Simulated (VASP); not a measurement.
# FeNiPt2 (P4/mmm) in VASP: further runs

FeNiPt2 is run at these levels: PBEsol; tasks: single point.

Program: VASP 6.6.1. These are calculated values, not measurements. Logs are shortened: lines on timing, memory, paths and dates and some standing lists are left out, and cuts for length are marked.

**1. The cell of the first run**

It takes space group P4/mmm (No. 123, tetragonal). Conventional cell: a = 3.858 Å, b = 3.858 Å, c = 3.640 Å, α = 90.00°, β = 90.00°, γ = 90.00°. Fe (site symmetry 4/mmm) has 8 Pt at 2.65 Å and 4 Ni at 2.73 Å and 2 Fe at 3.64 Å within 3.7 Å. Within 3.7 Å of Ni (site symmetry 4/mmm) lie 8 Pt at 2.65 Å and 4 Fe at 2.73 Å and 2 Ni at 3.64 Å. Pt (site symmetry mmm) has 4 Fe at 2.65 Å and 4 Ni at 2.65 Å and 6 Pt at 2.73 to 3.64 Å within 3.7 Å.

**2. Single point, PBEsol, collinear spin, ferrimagnetic start**

File INCAR:

```
ALGO = Normal
EDIFF = 1E-6
ENCUT = 520
GGA = PS
ISIF = 2
ISMEAR = -1
ISPIN = 2
LASPH = True
LCHARG = False
LMAXMIX = 4
LORBIT = 11
LREAL = False
LWAVE = False
MAGMOM = 3 1.5 -0.6 -0.6
NBANDS = 31
NELM = 150
PREC = Accurate
SIGMA = 0.03
```

File KPOINTS:

```
k-points
0
Gamma
  8 8 8
```

File POSCAR:

```
FeNiPt2
1.0
    3.8579134000      0.0000000000      0.0000000000
    0.0000000000      3.8579134000      0.0000000000
    0.0000000000      0.0000000000      3.6396271400
Fe Ni Pt
1 1 2
Direct
    0.0000000000      0.0000000000      0.0000000000
    0.5000000000      0.5000000000      0.0000000000
    0.5000000000      0.0000000000      0.5000000000
    0.0000000000      0.5000000000      0.5000000000
```

Potentials or basis: VASP PAW PBE potentials, release 64 (Fe, Ni, Pt).

Started as:

```
$ cat potpaw_PBE.64/Fe/POTCAR potpaw_PBE.64/Ni/POTCAR potpaw_PBE.64/Pt/POTCAR > POTCAR
$ mpirun -np 1 vasp_std > vasp.out
```

OUTCAR:

```text
EDIFF = 1E-6
   ENCUT = 520
   GGA = PS
   ISIF = 2
   ISMEAR = -1
   ISPIN = 2
   LASPH = True
   LORBIT = 11
   LREAL = False
   NELM = 150
   PREC = Accurate

 ion  position               nearest neighbor table
   1  0.000  0.000  0.000-   3 2.65   4 2.65   3 2.65   4 2.65   4 2.65   4 2.65   3 2.65   3 2.65
                             2 2.73   2 2.73   2 2.73   2 2.73
   2  0.500  0.500  0.000-   3 2.65   4 2.65   3 2.65   4 2.65   3 2.65   3 2.65   4 2.65   4 2.65
                             1 2.73   1 2.73   1 2.73   1 2.73
   3  0.500  0.000  0.500-   1 2.65   2 2.65   1 2.65   2 2.65   2 2.65   2 2.65   1 2.65   1 2.65
                             4 2.73   4 2.73   4 2.73   4 2.73
   4  0.000  0.500  0.500-   1 2.65   2 2.65   1 2.65   2 2.65   1 2.65   1 2.65   2 2.65   2 2.65
                             3 2.73   3 2.73   3 2.73   3 2.73

  LATTYP: Found a simple tetragonal cell.
 ALAT       =     3.8579134000
 C/A-ratio  =     0.9434185692

  Lattice vectors:

 A1 = (   3.8579134000,   0.0000000000,   0.0000000000)
 A2 = (   0.0000000000,   3.8579134000,   0.0000000000)
 A3 = (   0.0000000000,   0.0000000000,   3.6396271400)

Analysis of symmetry for initial positions (statically):
=====================================================================
 Subroutine PRICEL returns:
 Original cell was already a primitive cell.

 Routine SETGRP: Setting up the symmetry group for a
 simple tetragonal supercell.

 Subroutine GETGRP returns: Found 16 space group operations
 (whereof 16 operations were pure point group operations)
 out of a pool of 16 trial point group operations.

The static configuration has the point symmetry D_4h.

Analysis of symmetry for dynamics (positions and initial velocities):
=====================================================================
 Subroutine PRICEL returns:
 Original cell was already a primitive cell.

 Routine SETGRP: Setting up the symmetry group for a
 simple tetragonal supercell.

 Subroutine GETGRP returns: Found 16 space group operations
 (whereof 16 operations were pure point group operations)
 out of a pool of 16 trial point group operations.

The dynamic configuration has the point symmetry D_4h.

Analysis of structural, dynamic, and magnetic symmetry:
=====================================================================
 Subroutine PRICEL returns:
 Original cell was already a primitive cell.

 Routine SETGRP: Setting up the symmetry group for a
 simple tetragonal supercell.

 Subroutine GETGRP returns: Found 16 space group operations
 (whereof 16 operations were pure point group operations)
 out of a pool of 16 trial point group operations.

The overall configuration has the point symmetry D_4h.

 Subroutine INISYM returns: Found 16 space group operations
 (whereof 16 operations are pure point group operations),
 and found     1 'primitive' translations

----------------------------------------------------------------------------------------

                                     Primitive cell

  volume of cell :      54.1704

  direct lattice vectors                    reciprocal lattice vectors
     3.857913400  0.000000000  0.000000000     0.259207477  0.000000000  0.000000000
     0.000000000  3.857913400  0.000000000     0.000000000  0.259207477  0.000000000
     0.000000000  0.000000000  3.639627140     0.000000000  0.000000000  0.274753419

  length of vectors
     3.857913400  3.857913400  3.639627140     0.259207477  0.259207477  0.274753419

  position of ions in fractional coordinates (direct lattice)
     0.000000000  0.000000000  0.000000000
     0.500000000  0.500000000  0.000000000
     0.500000000  0.000000000  0.500000000
     0.000000000  0.500000000  0.500000000

  ion indices of the primitive-cell ions
   primitive index   ion index
                 1           1
                 2           2
                 3           3
                 4           4

----------------------------------------------------------------------------------------

 KPOINTS: k-points

Automatic generation of k-mesh.
 Grid dimensions read from file:
 generate k-points for:    8    8    8

 Generating k-lattice:

  Cartesian coordinates                     Fractional coordinates (reciprocal lattice)
     0.032400935  0.000000000  0.000000000     0.125000000  0.000000000  0.000000000
     0.000000000  0.032400935  0.000000000     0.000000000  0.125000000  0.000000000
     0.000000000  0.000000000  0.034344177     0.000000000  0.000000000  0.125000000

  Length of vectors
     0.032400935  0.032400935  0.034344177

  Shift w.r.t. Gamma in fractional coordinates (k-lattice)
     0.000000000  0.000000000  0.000000000

 Subroutine IBZKPT returns following result:
 ===========================================

 Found     75 irreducible k-points:

 Following reciprocal coordinates:
            Coordinates               Weight
  0.000000  0.000000  0.000000      1.000000
  0.125000  0.000000  0.000000      4.000000
  0.250000  0.000000  0.000000      4.000000
  0.375000  0.000000  0.000000      4.000000
  0.500000  0.000000  0.000000      2.000000
  0.125000  0.125000  0.000000      4.000000
[... 16 lines left out ...]
  0.375000  0.125000  0.125000     16.000000
  0.500000  0.125000  0.125000      8.000000
 [... further k-points ...]
   k-points           NKPTS =     75   k-points in BZ     NKDIM =     75   number of bands    NBANDS=     31
   number of dos      NEDOS =    301   number of ions     NIONS =      4
   total plane-waves  NPLWV =  25200
   dimension x,y,z NGX =    30 NGY =   30 NGZ =   28
   dimension x,y,z NGXF=    60 NGYF=   60 NGZF=   56
   ions per type =               1   1   2
   NGX,Y,Z   is equivalent  to a cutoff of  12.93, 12.93, 12.79 a.u.
   NGXF,Y,Z  is equivalent  to a cutoff of  25.86, 25.86, 25.58 a.u.
 SYSTEM =  unknown system
   PREC   = accura    normal or accurate (medium, high low for compatibility)
   ISTART =      0    job   : 0-new  1-cont  2-samecut
   ICHARG =      2    charge: 1-file 2-atom 10-const
   ISPIN  =      2    spin polarized calculation?
   LNONCOLLINEAR =      F non collinear calculations
   LSORBIT =      F    spin-orbit coupling
   LASPH  =      T    aspherical Exc in radial PAW
   ENCUT  =  520.0 eV  38.22 Ry    6.18 a.u.   7.17  7.17  6.77*2*pi/ulx,y,z
   NELM   =    150;   NELMIN=  2; NELMDL= -5     # of ELM steps
   EDIFF  = 0.1E-05   stopping-criterion for ELM
   LREAL  =      F    real-space projection
   EDIFFG = 0.1E-04   stopping-criterion for IOM
   NSW    =      0    number of steps for IOM
   IBRION =     -1    ionic relax: 0-MD 1-quasi-New 2-CG
   NFREE  =      0    steps in history (QN), initial steepest desc. (CG)
   ISIF   =      2    stress and relaxation
   ISYM   =      2    0-nonsym 1-usesym 2-fastsym
   POTIM  = 0.5000    time-step for ionic-motion
   TEBEG  =    0.0;   TEEND  =   0.0 temperature during run
   PSTRESS=    0.0 pullay stress
   NELECT =      38.0000    total number of electrons
   NUPDOWN=      -1.0000    fix difference up-down
   EMIN   =  10.00;   EMAX   =-10.00  energy-range for DOS
   EFERMI =   0.00;   METHOD = LEGACY
   ISMEAR =    -1;   SIGMA  =   0.03  broadening in eV -4-tet -1-fermi 0-gaus
   EFERMI_NEDOS =   21; number of points for ismear=-14 and -15
   IALGO  =     38    algorithm
   IMIX   =      4    mixing-type and parameters
     AMIX     =   0.40;   BMIX     =  1.00
     AMIX_MAG =   1.60;   BMIX_MAG =  1.00
  volume/ion in A,a.u.               =      13.54        91.39
  Fermi-wavevector in a.u.,A,eV,Ry     =   1.454617  2.748828 28.788724  2.115911
  Thomas-Fermi vector in A             =   2.571747
   LORBIT       =     11    0 simple, 1 ext, 2 COOP (PROOUT), +10 PAW based schemes
   GGA     = PS    functional components
   LHFCALC =     F    Hartree Fock is set to
   AEXX    =    0.0000 exact exchange contribution
   IVDW    =     0    specifies the selected vdW correction
   LEPSILON=     F    determine dielectric tensor
   LRPA    =     F    only Hartree local field effects (RPA)
 spin polarized calculation
  energy-cutoff  :      520.00
  volume of cell :       54.17
 maximum number of plane-waves:      1472
 NGX is ok and might be reduce to    30
   NGX = 15   NGY = 15   NGZ = 13

 number of electron      38.0000012 magnetization       4.7730542

 Free energy of the ion-electron system (eV)
  ---------------------------------------------------
  ext. energy  EPLUGINS =         0.00000000
  ---------------------------------------------------
  free energy    TOTEN  =       -29.70907098 eV

  energy without entropy =      -29.69753168  energy(sigma->0) =      -29.70330133

 E-fermi :   9.3771     XC(G=0): -13.3000

 val. band max:        9.3743629039   @ k =   0.2500   0.0000   0.1250
 cond. band min:       9.3775070668   @ k =   0.5000   0.1250   0.1250
 fundamental gap:      0.0031441628
 Fermi energy:         9.3771303552

 spin component 1

 k-point     1 :       0.0000    0.0000    0.0000
  band No.  band energies     occupation
      1      -0.4417      1.00000
      2       2.3418      1.00000
      3       3.0973      1.00000
      4       3.1092      1.00000
      5       3.5667      1.00000
      6       3.6196      1.00000
[... 805 lines left out ...]
     30      21.9629      0.00000
     31      23.7199      0.00000

 [... further k-points ...]

 spin component 2

 k-point     1 :       0.0000    0.0000    0.0000
  band No.  band energies     occupation
      1      -0.3024      1.00000
      2       2.7485      1.00000
      3       3.4929      1.00000
      4       3.4931      1.00000
      5       4.3124      1.00000
      6       4.3124      1.00000
[... 805 lines left out ...]
     30      22.4356      0.00000
     31      23.9828      0.00000

 [... further k-points ...]

------------------------ aborting loop because EDIFF is reached ----------------------------------------

  FORCE on cell =-STRESS in cart. coord.  units (eV):
  Direction    XX          YY          ZZ          XY          YZ          ZX
  --------------------------------------------------------------------------------------
  -------------------------------------------------------------------------------------
  Total       -2.2692656     -2.2692656     -1.6566115      0.0000000     -0.0000000      0.0000000
  in kB      -67.1172359    -67.1172359    -48.9969907      0.0000000     -0.0000000      0.0000000
  external PRESSURE =     -61.0771542 kB  Pullay stress =       0.0000000 kB

 VOLUME and BASIS-vectors are now :
 -----------------------------------------------------------------------------
  energy-cutoff  :      520.00
  volume of cell :       54.17
      direct lattice vectors                 reciprocal lattice vectors
     3.857913400  0.000000000  0.000000000     0.259207477  0.000000000  0.000000000
     0.000000000  3.857913400  0.000000000     0.000000000  0.259207477  0.000000000
     0.000000000  0.000000000  3.639627140     0.000000000  0.000000000  0.274753419

 POSITION                                       TOTAL-FORCE (eV/Angst)
 -----------------------------------------------------------------------------------
      0.00000      0.00000      0.00000         0.000000      0.000000      0.000000
      1.92896      1.92896      0.00000         0.000000      0.000000      0.000000
      1.92896      0.00000      1.81981         0.000000      0.000000      0.000000
      0.00000      1.92896      1.81981         0.000000      0.000000      0.000000
 -----------------------------------------------------------------------------------
    total drift:                                0.000000      0.000000     -0.000000

  FREE ENERGIE OF THE ION-ELECTRON SYSTEM (eV)
  ---------------------------------------------------
  free  energy   TOTEN  =       -29.7090709793 eV

  energy  without entropy=      -29.6975316816  energy(sigma->0) =      -29.70330133

 total charge

# of ion       s       p       d       tot
------------------------------------------
    1        0.422   0.468   6.055   6.945
    2        0.439   0.462   8.308   9.210
    3        0.699   0.649   8.045   9.392
    4        0.699   0.649   8.045   9.392
--------------------------------------------------
tot          2.259   2.227  30.453  34.939

 magnetization (x)

# of ion       s       p       d       tot
------------------------------------------
    1        0.015   0.016   3.133   3.165
    2       -0.006  -0.025   0.834   0.802
    3       -0.011  -0.036   0.431   0.384
    4       -0.011  -0.036   0.431   0.384
--------------------------------------------------
tot         -0.013  -0.080   4.829   4.735
```

Run time: 2.9 min. Hardware: 1 thread of Intel Xeon Platinum 8488C (Sapphire Rapids), shared host; peak memory 0.33 GiB.

Results:

| Property | Result |
| --- | --- |
| Free energy | -29.7091 eV |
| Pressure | -6.1 GPa |
| Net moment | 4.77 μB per cell |
| Site moments | Fe +3.17; Ni +0.80; Pt +0.38 μB |
| Valence electrons inside the program's atomic spheres | Fe 6.95; Ni 9.21; Pt 9.39 |

Stress tensor (GPa, compression positive):
```
-6.71  0.00  0.00
 0.00 -6.71  0.00
 0.00  0.00 -4.90
```

Caveat: the cell stands under tension; the PAW data sets were made with another functional, which shifts forces and pressure a little; spin-orbit coupling is left out, which moves the levels of the heavy elements.

**3. Single point, PBEsol, collinear spin, ferrimagnetic start**

File INCAR:

```
PREC     = Accurate       # precision mode
ENCUT    = 520            # plane-wave cutoff, eV
EDIFF    = 1E-6           # SCF threshold, eV
ISMEAR   = -1             # smearing method
SIGMA    = 0.03           # smearing width, eV
LREAL    = False          # projectors in reciprocal space
LASPH    = True           # aspherical terms in the spheres
NELM     = 150            # most SCF steps
ALGO     = Normal         # electronic algorithm
ISIF     = 2              # what is computed and relaxed
LWAVE    = False          # write WAVECAR
LCHARG   = False          # write CHGCAR
ISPIN    = 2              # spin polarisation
MAGMOM   = 3 -1.5 -0.6 -0.6 # initial moments
LORBIT   = 11             # projections on sites
LMAXMIX  = 4              # l up to which the mixer works
GGA      = PS             # functional
NBANDS   = 31             # bands
```

File KPOINTS:

```
regular mesh
0
Gamma
  8 8 8
```

POSCAR is that of step 2.

Potentials or basis: VASP PAW PBE potentials, release 64 (Fe, Ni, Pt).

Started as:

```
$ cat potpaw_PBE.64/Fe/POTCAR potpaw_PBE.64/Ni/POTCAR potpaw_PBE.64/Pt/POTCAR > POTCAR
$ mpirun -np 1 vasp_std > vasp.out
```

OUTCAR:

```text
PREC = Accurate
   ENCUT = 520
   EDIFF = 1E-6
   ISMEAR = -1
   LREAL = False
   LASPH = True
   NELM = 150
   ISIF = 2
   ISPIN = 2
   LORBIT = 11
   GGA = PS

 ion  position               nearest neighbor table
   1  0.000  0.000  0.000-   3 2.65   4 2.65   3 2.65   4 2.65   4 2.65   4 2.65   3 2.65   3 2.65
                             2 2.73   2 2.73   2 2.73   2 2.73
   2  0.500  0.500  0.000-   3 2.65   4 2.65   3 2.65   4 2.65   3 2.65   3 2.65   4 2.65   4 2.65
                             1 2.73   1 2.73   1 2.73   1 2.73
   3  0.500  0.000  0.500-   1 2.65   2 2.65   1 2.65   2 2.65   2 2.65   2 2.65   1 2.65   1 2.65
                             4 2.73   4 2.73   4 2.73   4 2.73
[... 1869 lines left out ...]
     0.000000000  0.000000000  3.639627140     0.000000000  0.000000000  0.274753419

 POSITION                                       TOTAL-FORCE (eV/Angst)
 -----------------------------------------------------------------------------------
      0.00000      0.00000      0.00000         0.000000      0.000000      0.000000
      1.92896      1.92896      0.00000         0.000000      0.000000      0.000000
      1.92896      0.00000      1.81981         0.000000      0.000000      0.000000
      0.00000      1.92896      1.81981         0.000000      0.000000      0.000000
 -----------------------------------------------------------------------------------
    total drift:                                0.000000      0.000000     -0.000000

  FREE ENERGIE OF THE ION-ELECTRON SYSTEM (eV)
  ---------------------------------------------------
  free  energy   TOTEN  =       -29.7090709519 eV

  energy  without entropy=      -29.6975305478  energy(sigma->0) =      -29.70330075

 total charge

# of ion       s       p       d       tot
------------------------------------------
    1        0.422   0.468   6.055   6.945
    2        0.439   0.462   8.308   9.210
    3        0.699   0.649   8.045   9.392
    4        0.699   0.649   8.045   9.392
--------------------------------------------------
tot          2.259   2.227  30.453  34.939

 magnetization (x)

# of ion       s       p       d       tot
------------------------------------------
    1        0.015   0.016   3.133   3.165
    2       -0.006  -0.025   0.834   0.802
    3       -0.011  -0.036   0.431   0.384
    4       -0.011  -0.036   0.431   0.384
--------------------------------------------------
tot         -0.013  -0.080   4.829   4.736
```

stdout:

```text
POSCAR found type information on POSCAR FeNiPt
 POSCAR found :  3 types and       4 ions
 scaLAPACK will be used
 -----------------------------------------------------------------------------
|                                                                             |
|                                                                             |
|     You enforced a specific xc type in the INCAR file but a different       |
|     I HOPE YOU KNOW WHAT YOU ARE DOING!                                     |
|                                                                             |
 -----------------------------------------------------------------------------

 LDA part: xc-table for (Slater+PW92), standard interpolation
 POSCAR, INCAR and KPOINTS ok, starting setup
 FFT: planning ... GRIDC
 FFT: planning ... GRID_SOFT
 FFT: planning ... GRID
 WAVECAR not read
 entering main loop
```

Run time: 3.3 min. Hardware: 1 thread of Intel Xeon Platinum 8488C (Sapphire Rapids), shared host; peak memory 0.33 GiB.

What came out:

```yaml
Free_energy: -29.7091 eV
Pressure: -6.1 GPa
Net_moment: 4.77 μB per cell
Site_moments: Fe +3.17; Ni +0.80; Pt +0.38 μB
Valence_electrons_inside_the_program's_atomic_spheres: Fe 6.95; Ni 9.21; Pt 9.39
```

Caveat: the cell stands under tension; the PAW data sets were made with another functional, which shifts forces and pressure a little; spin-orbit coupling is left out, which moves the levels of the heavy elements.
